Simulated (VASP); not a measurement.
# Na2PH3O5 (P-1) in VASP: electric field gradients with r2SCAN

Aim: the electric field gradients of Na2PH3O5 with r2SCAN.

Program: VASP 6.6.1. These are calculated values, not measurements. Logs are shortened: lines on timing, memory, paths and dates and some standing lists are left out, and cuts for length are marked.

### 1 The cell of the first run

The typed cell holds 22 atoms: a = 5.685 Å, b = 5.768 Å, c = 8.052 Å, α = 104.27°, β = 108.56°, γ = 101.69°.

### 2 Electric field gradients, r2SCAN

The input, POSCAR:

```
Na2PH3O5
1.0
    5.6848970000      0.0000000000      0.0000000000
   -1.1685550000      5.6480460000      0.0000000000
   -2.5625170000     -2.5567820000      7.1928360000
Na H P O
4 6 2 10
Direct
    0.4836130000      0.3340610000      0.7856270000
    0.5163870000      0.6659390000      0.2143730000
    0.2636960000      0.7225580000      0.5634750000
    0.7363040000      0.2774420000      0.4365250000
    0.2501740000      0.1394300000      0.0602120000
    0.7498260000      0.8605700000      0.9397880000
    0.1980800000      0.7139120000      0.8825730000
    0.8019200000      0.2860880000      0.1174270000
    0.0579370000      0.4259390000      0.8447170000
    0.9420630000      0.5740610000      0.1552830000
    0.1286230000      0.0868470000      0.2933810000
    0.8713770000      0.9131530000      0.7066190000
    0.1928300000      0.2873410000      0.4792060000
    0.8071700000      0.7126590000      0.5207940000
    0.8350530000      0.0119970000      0.1662900000
    0.1649470000      0.9880030000      0.8337100000
    0.2199860000      0.8576990000      0.3100890000
    0.7800140000      0.1423010000      0.6899110000
    0.2979480000      0.2306780000      0.1967790000
    0.7020520000      0.7693220000      0.8032210000
    0.2301190000      0.5578470000      0.9026940000
    0.7698810000      0.4421530000      0.0973060000
```

The input, INCAR.step1:

```
ALGO     = Normal         # electronic algorithm
EDIFF    = 1E-4           # SCF threshold, eV
ENCUT    = 520            # plane-wave cutoff, eV
GGA      = PE             # functional
ISMEAR   = -1             # smearing method
LASPH    = True           # aspherical terms in the spheres
LCHARG   = False          # write CHGCAR
LREAL    = Auto         
LWAVE    = True           # write WAVECAR
NBANDS   = 69             # bands
NELM     = 100            # most SCF steps
PREC     = Accurate       # precision mode
SIGMA    = 0.02           # smearing width, eV
```

The input, INCAR.step2:

```
ALGO     = Normal         # electronic algorithm
EDIFF    = 1E-8           # SCF threshold, eV
ENCUT    = 520            # plane-wave cutoff, eV
ISIF     = 2              # what is computed and relaxed
ISMEAR   = -1             # smearing method
ISTART   = 1            
LASPH    = True           # aspherical terms in the spheres
LCHARG   = False          # write CHGCAR
LEFG     = True         
LMIXTAU  = True         
LREAL    = Auto         
LWAVE    = False          # write WAVECAR
METAGGA  = R2SCAN         # meta-GGA
NBANDS   = 69             # bands
NELM     = 100            # most SCF steps
PREC     = Accurate       # precision mode
SIGMA    = 0.02           # smearing width, eV
```

The input, KPOINTS:

```
k-points
0
Gamma
  5 4 3
```

Potentials or basis: VASP PAW PBE potentials, release 64 (Na_pv, H, P, O).

On the command line:

```
> cat potpaw_PBE.64/Na_pv/POTCAR potpaw_PBE.64/H/POTCAR potpaw_PBE.64/P/POTCAR potpaw_PBE.64/O/POTCAR > POTCAR
> cp INCAR.step1 INCAR
> mpirun -np 1 vasp_std > vasp.out
> cp INCAR.step2 INCAR
> mpirun -np 1 vasp_std > vasp.out
```

OUTCAR:

```text
EDIFF = 1E-8
   ENCUT = 520
   ISIF = 2
   ISMEAR = -1
   ISTART = 1
   LASPH = True
   LREAL = Auto
   METAGGA = R2SCAN
   NELM = 100
   PREC = Accurate

 ion  position               nearest neighbor table
   1  0.484  0.334  0.786-  22 2.36  21 2.38
   2  0.516  0.666  0.214-  21 2.36  22 2.38
   3  0.264  0.723  0.563-  17 2.32  13 2.35
   4  0.736  0.277  0.437-  18 2.32  14 2.35
   5  0.250  0.139  0.060-  19 1.01
   6  0.750  0.861  0.940-  20 1.01
   7  0.198  0.714  0.883-  21 0.99
   8  0.802  0.286  0.117-  22 0.99
   9  0.058  0.426  0.845-  21 0.99
  10  0.942  0.574  0.155-  22 0.99
  11  0.129  0.087  0.293-  13 1.53  17 1.53  15 1.56  19 1.64
  12  0.871  0.913  0.707-  14 1.53  18 1.53  16 1.56  20 1.64
  13  0.193  0.287  0.479-  11 1.53   3 2.35
  14  0.807  0.713  0.521-  12 1.53   4 2.35
  15  0.835  0.012  0.166-  11 1.56
  16  0.165  0.988  0.834-  12 1.56
  17  0.220  0.858  0.310-  11 1.53   3 2.32
  18  0.780  0.142  0.690-  12 1.53   4 2.32
  19  0.298  0.231  0.197-   5 1.01  11 1.64
  20  0.702  0.769  0.803-   6 1.01  12 1.64
  21  0.230  0.558  0.903-   9 0.99   7 0.99   2 2.36   1 2.38
  22  0.770  0.442  0.097-  10 0.99   8 0.99   1 2.36   2 2.38

  LATTYP: Found a triclinic cell.
 ALAT       =     5.7676636870
 B/A-ratio  =     1.2538386448
 C/A-ratio  =     1.4299763618
 COS(alpha) =     0.0056851251
 COS(beta)  =     0.3802749604
 COS(gamma) =     0.6382821566

  Lattice vectors:

 A1 = (  -1.1685550000,   5.6480460000,   0.0000000000)
 A2 = (   4.5163420000,   5.6480460000,   0.0000000000)
 A3 = (  -3.1223800000,   2.5567820000,  -7.1928360000)

Analysis of symmetry for initial positions (statically):
=====================================================================
 Subroutine PRICEL returns:
 Original cell was already a primitive cell.

 Routine SETGRP: Setting up the symmetry group for a
 triclinic supercell.

 Subroutine GETGRP returns: Found  2 space group operations
 (whereof  2 operations were pure point group operations)
 out of a pool of  2 trial point group operations.

The static configuration has the point symmetry S_2 .

Analysis of symmetry for dynamics (positions and initial velocities):
=====================================================================
 Subroutine PRICEL returns:
 Original cell was already a primitive cell.

 Routine SETGRP: Setting up the symmetry group for a
 triclinic supercell.

 Subroutine GETGRP returns: Found  2 space group operations
 (whereof  2 operations were pure point group operations)
 out of a pool of  2 trial point group operations.

The dynamic configuration has the point symmetry S_2 .

 Subroutine INISYM returns: Found  2 space group operations
 (whereof  2 operations are pure point group operations),
 and found     1 'primitive' translations

----------------------------------------------------------------------------------------

                                     Primitive cell

  volume of cell :     230.9516

  direct lattice vectors                    reciprocal lattice vectors
     5.684897000  0.000000000  0.000000000     0.175904682  0.036393878  0.075604386
    -1.168555000  5.648046000  0.000000000     0.000000000  0.177052382  0.062935446
    -2.562517000 -2.556782000  7.192836000     0.000000000  0.000000000  0.139027221

  length of vectors
     5.684897000  5.767663687  8.052360976     0.194892264  0.187905339  0.139027221

  position of ions in fractional coordinates (direct lattice)
     0.483613000  0.334061000  0.785627000
     0.516387000  0.665939000  0.214373000
     0.263696000  0.722558000  0.563475000
     0.736304000  0.277442000  0.436525000
     0.250174000  0.139430000  0.060212000
     0.749826000  0.860570000  0.939788000
[... 14 lines left out ...]
     0.230119000  0.557847000  0.902694000
     0.769881000  0.442153000  0.097306000

[... 99 lines left out ...]
   NSW    =      0    number of steps for IOM
   IBRION =     -1    ionic relax: 0-MD 1-quasi-New 2-CG
   NFREE  =      0    steps in history (QN), initial steepest desc. (CG)
   ISIF   =      2    stress and relaxation
   ISYM   =      2    0-nonsym 1-usesym 2-fastsym
   POTIM  = 0.5000    time-step for ionic-motion
   TEBEG  =    0.0;   TEEND  =   0.0 temperature during run
   PSTRESS=    0.0 pullay stress
   NELECT =     104.0000    total number of electrons
   NUPDOWN=      -1.0000    fix difference up-down
   EMIN   =  10.00;   EMAX   =-10.00  energy-range for DOS
   EFERMI =   0.00;   METHOD = LEGACY
   ISMEAR =    -1;   SIGMA  =   0.02  broadening in eV -4-tet -1-fermi 0-gaus
   EFERMI_NEDOS =   21; number of points for ismear=-14 and -15
   IALGO  =     38    algorithm
   IMIX   =      4    mixing-type and parameters
     AMIX     =   0.40;   BMIX     =  1.00
     AMIX_MAG =   1.60;   BMIX_MAG =  1.00
  volume/ion in A,a.u.               =      10.50        70.84
  Fermi-wavevector in a.u.,A,eV,Ry     =   1.254813  2.371252 21.423124  1.574555
  Thomas-Fermi vector in A             =   2.388600
   LORBIT       =      0    0 simple, 1 ext, 2 COOP (PROOUT), +10 PAW based schemes
   METAGGA = R2SCAN    functional components
   LHFCALC =     F    Hartree Fock is set to
   AEXX    =    0.0000 exact exchange contribution
   IVDW    =     0    specifies the selected vdW correction
   LEPSILON=     F    determine dielectric tensor
   LRPA    =     F    only Hartree local field effects (RPA)
 non-spin polarized calculation
  energy-cutoff  :      520.00
  volume of cell :      230.95
 maximum number of plane-waves:      6251
 NGX is ok and might be reduce to    42
   NGX = 21   NGY = 21   NGZ = 29

 number of electron     103.9999997 magnetization

 Free energy of the ion-electron system (eV)
  ---------------------------------------------------
  ext. energy  EPLUGINS =         0.00000000
  ---------------------------------------------------
  free energy    TOTEN  =      -153.99425607 eV

  energy without entropy =     -153.99425607  energy(sigma->0) =     -153.99425607

 E-fermi :   0.0106     XC(G=0):  -9.5367

 val. band max:       -0.5257261217   @ k =  -0.2000  -0.2500   0.3333
 cond. band min:       4.9110100082   @ k =   0.0000   0.0000   0.0000
 fundamental gap:      5.4367361299
 Fermi energy:         0.0105681904

 k-point     1 :       0.0000    0.0000    0.0000
  band No.  band energies     occupation
      1     -22.2314      2.00000
      2     -22.2156      2.00000
      3     -22.1837      2.00000
      4     -22.1836      2.00000
      5     -22.1648      2.00000
      6     -22.1563      2.00000
[... 1597 lines left out ...]
     63      10.2437      0.00000
     64      10.5585      0.00000

 [... further k-points ...]

 [bands above 64 left out]

------------------------ aborting loop because EDIFF is reached ----------------------------------------

  FORCE on cell =-STRESS in cart. coord.  units (eV):
  Direction    XX          YY          ZZ          XY          YZ          ZX
  --------------------------------------------------------------------------------------
  -------------------------------------------------------------------------------------
  Total       -6.7182143     -6.6524039     -6.3072579      0.2114988     -0.0741024     -0.4381326
  in kB      -46.6061742    -46.1496285    -43.7552520      1.4672280     -0.5140697     -3.0394508
  external PRESSURE =     -45.5036849 kB  Pullay stress =       0.0000000 kB

 VOLUME and BASIS-vectors are now :
 -----------------------------------------------------------------------------
  energy-cutoff  :      520.00
  volume of cell :      230.95
      direct lattice vectors                 reciprocal lattice vectors
     5.684897000  0.000000000  0.000000000     0.175904682  0.036393878  0.075604386
    -1.168555000  5.648046000  0.000000000     0.000000000  0.177052382  0.062935446
    -2.562517000 -2.556782000  7.192836000     0.000000000  0.000000000  0.139027221

 POSITION                                       TOTAL-FORCE (eV/Angst)
 -----------------------------------------------------------------------------------
      0.34574     -0.12189      5.65089        -0.008145      0.047628     -0.020836
      1.60809      3.21315      1.54195         0.008145     -0.047628      0.020836
     -0.78918      2.64036      4.05298        -0.053430     -0.049139      0.004145
      2.74300      0.45091      3.13985         0.053430      0.049139     -0.004145
      1.10499      0.63356      0.43310        -0.079402     -0.051133      0.276816
      0.84884      2.45771      6.75974         0.079402      0.051133     -0.276816
[... 14 lines left out ...]
     -1.65684      0.84275      6.49293        -0.444545      0.065965     -0.267681
      3.61067      2.24851      0.69991         0.444545     -0.065965      0.267681
 -----------------------------------------------------------------------------------
    total drift:                               -0.000000     -0.000000      0.000000

  FREE ENERGIE OF THE ION-ELECTRON SYSTEM (eV)
  ---------------------------------------------------
  free  energy   TOTEN  =      -153.9942560734 eV

  energy  without entropy=     -153.9942560734  energy(sigma->0) =     -153.99425607

 Electric field gradients (V/A^2)
---------------------------------------------------------------------
 ion       V_xx      V_yy      V_zz      V_xy      V_xz      V_yz
---------------------------------------------------------------------
   1      -3.996     9.597    -5.601     5.917    -1.859     1.084
   2      -3.996     9.597    -5.601     5.917    -1.859     1.084
   3       3.850    -3.153    -0.696     3.955    -1.495     5.028
   4       3.850    -3.153    -0.696     3.955    -1.495     5.028
   5     -11.050   -11.001    22.050     0.336    -7.104     6.046
   6     -11.050   -11.001    22.050     0.336    -7.104     6.046
[... 14 lines left out ...]
  21     -17.096   109.512   -92.416    25.449    66.109    22.358
  22     -17.096   109.512   -92.416    25.449    66.109    22.358
---------------------------------------------------------------------

 Electric field gradients after diagonalization (V/A^2)
 (convention: |V_zz| > |V_xx| > |V_yy|)
----------------------------------------------------------------------
 ion       V_xx      V_yy      V_zz     asymmetry (V_yy - V_xx)/ V_zz
----------------------------------------------------------------------
   1      -8.051    -3.768    11.820       0.362
   2      -8.051    -3.768    11.820       0.362
   3       5.756     2.684    -8.440       0.364
   4       5.756     2.684    -8.440       0.364
   5     -13.789   -10.689    24.478       0.127
   6     -13.789   -10.689    24.478       0.127
[... 14 lines left out ...]
  21     120.789    10.234  -131.023       0.844
  22     120.789    10.234  -131.023       0.844
----------------------------------------------------------------------

           NMR quadrupolar parameters

 Cq : quadrupolar parameter    Cq=e*Q*V_zz/h
 eta: asymmetry parameters     (V_yy - V_xx)/ V_zz
 Q  : nuclear electric quadrupole moment in mb (millibarn)
----------------------------------------------------------------------
 ion       Cq(MHz)       eta       Q (mb)
----------------------------------------------------------------------
   1       0.029       0.362       1.000
   2       0.029       0.362       1.000
   3      -0.020       0.364       1.000
   4      -0.020       0.364       1.000
   5       0.059       0.127       1.000
   6       0.059       0.127       1.000
[... 14 lines left out ...]
  21      -0.317       0.844       1.000
  22      -0.317       0.844       1.000
----------------------------------------------------------------------
```

Run time: 27 min. Hardware: 1 thread of Intel Xeon 6975P-C (Granite Rapids), shared host; peak memory 0.56 GiB.

Results:

* Free energy: -153.9943 eV
* Pressure: -4.6 GPa
* Largest force: 0.680 eV/Å
* Band gap on the k mesh: 5.44 eV (least direct gap 5.45 eV)
* Largest electric field gradient by atom: Na +11.8, -8.4 (each value once); H +24.5, +30.2, +31.5 (each value once); P +53.3; O +82.5, +83.1, +85.5, +114.2, -131.0 (each value once) V/Å²

Forces on the atoms (eV/Å):
```
Na  -0.008  0.048 -0.021
Na   0.008 -0.048  0.021
Na  -0.053 -0.049  0.004
Na   0.053  0.049 -0.004
H   -0.079 -0.051  0.277
H    0.079  0.051 -0.277
H    0.149 -0.354  0.091
H   -0.149  0.354 -0.091
H    0.371  0.278  0.150
H   -0.371 -0.278 -0.150
P    0.018 -0.034 -0.040
P   -0.018  0.034  0.040
O    0.157 -0.280 -0.536
O   -0.157  0.280  0.536
O    0.547  0.016  0.404
O   -0.547 -0.016 -0.404
O   -0.238  0.589 -0.062
O    0.238 -0.589  0.062
O   -0.253 -0.352 -0.082
O    0.253  0.352  0.082
O   -0.445  0.066 -0.268
O    0.445 -0.066  0.268
```

Electric field gradients, principal values (V/Å²):
```
atom    least    middle  greatest (by size)
1 Na   -3.768    -8.051              11.820
2 Na   -3.768    -8.051              11.820
3 Na    2.684     5.756              -8.440
4 Na    2.684     5.756              -8.440
 5 H  -10.689   -13.789              24.478
 6 H  -10.689   -13.789              24.478
 7 H  -13.162   -17.043              30.204
 8 H  -13.162   -17.043              30.204
 9 H  -13.570   -17.962              31.532
10 H  -13.570   -17.962              31.532
11 P  -17.604   -35.727              53.331
12 P  -17.604   -35.727              53.331
13 O  -38.735   -43.721              82.456
14 O  -38.735   -43.721              82.456
15 O  -33.095   -50.051              83.146
16 O  -33.095   -50.051              83.146
17 O  -38.103   -47.376              85.479
18 O  -38.103   -47.376              85.479
19 O   -6.070  -108.171             114.241
20 O   -6.070  -108.171             114.241
21 O   10.234   120.789            -131.023
22 O   10.234   120.789            -131.023
```

Caveat: the cell stands under tension; without QUAD_EFG the Cq values of the log hold for a quadrupole moment of 1 mb, not for the nuclei; the PAW data sets were made with another functional, which shifts forces and pressure a little. A k mesh can miss the band edges.
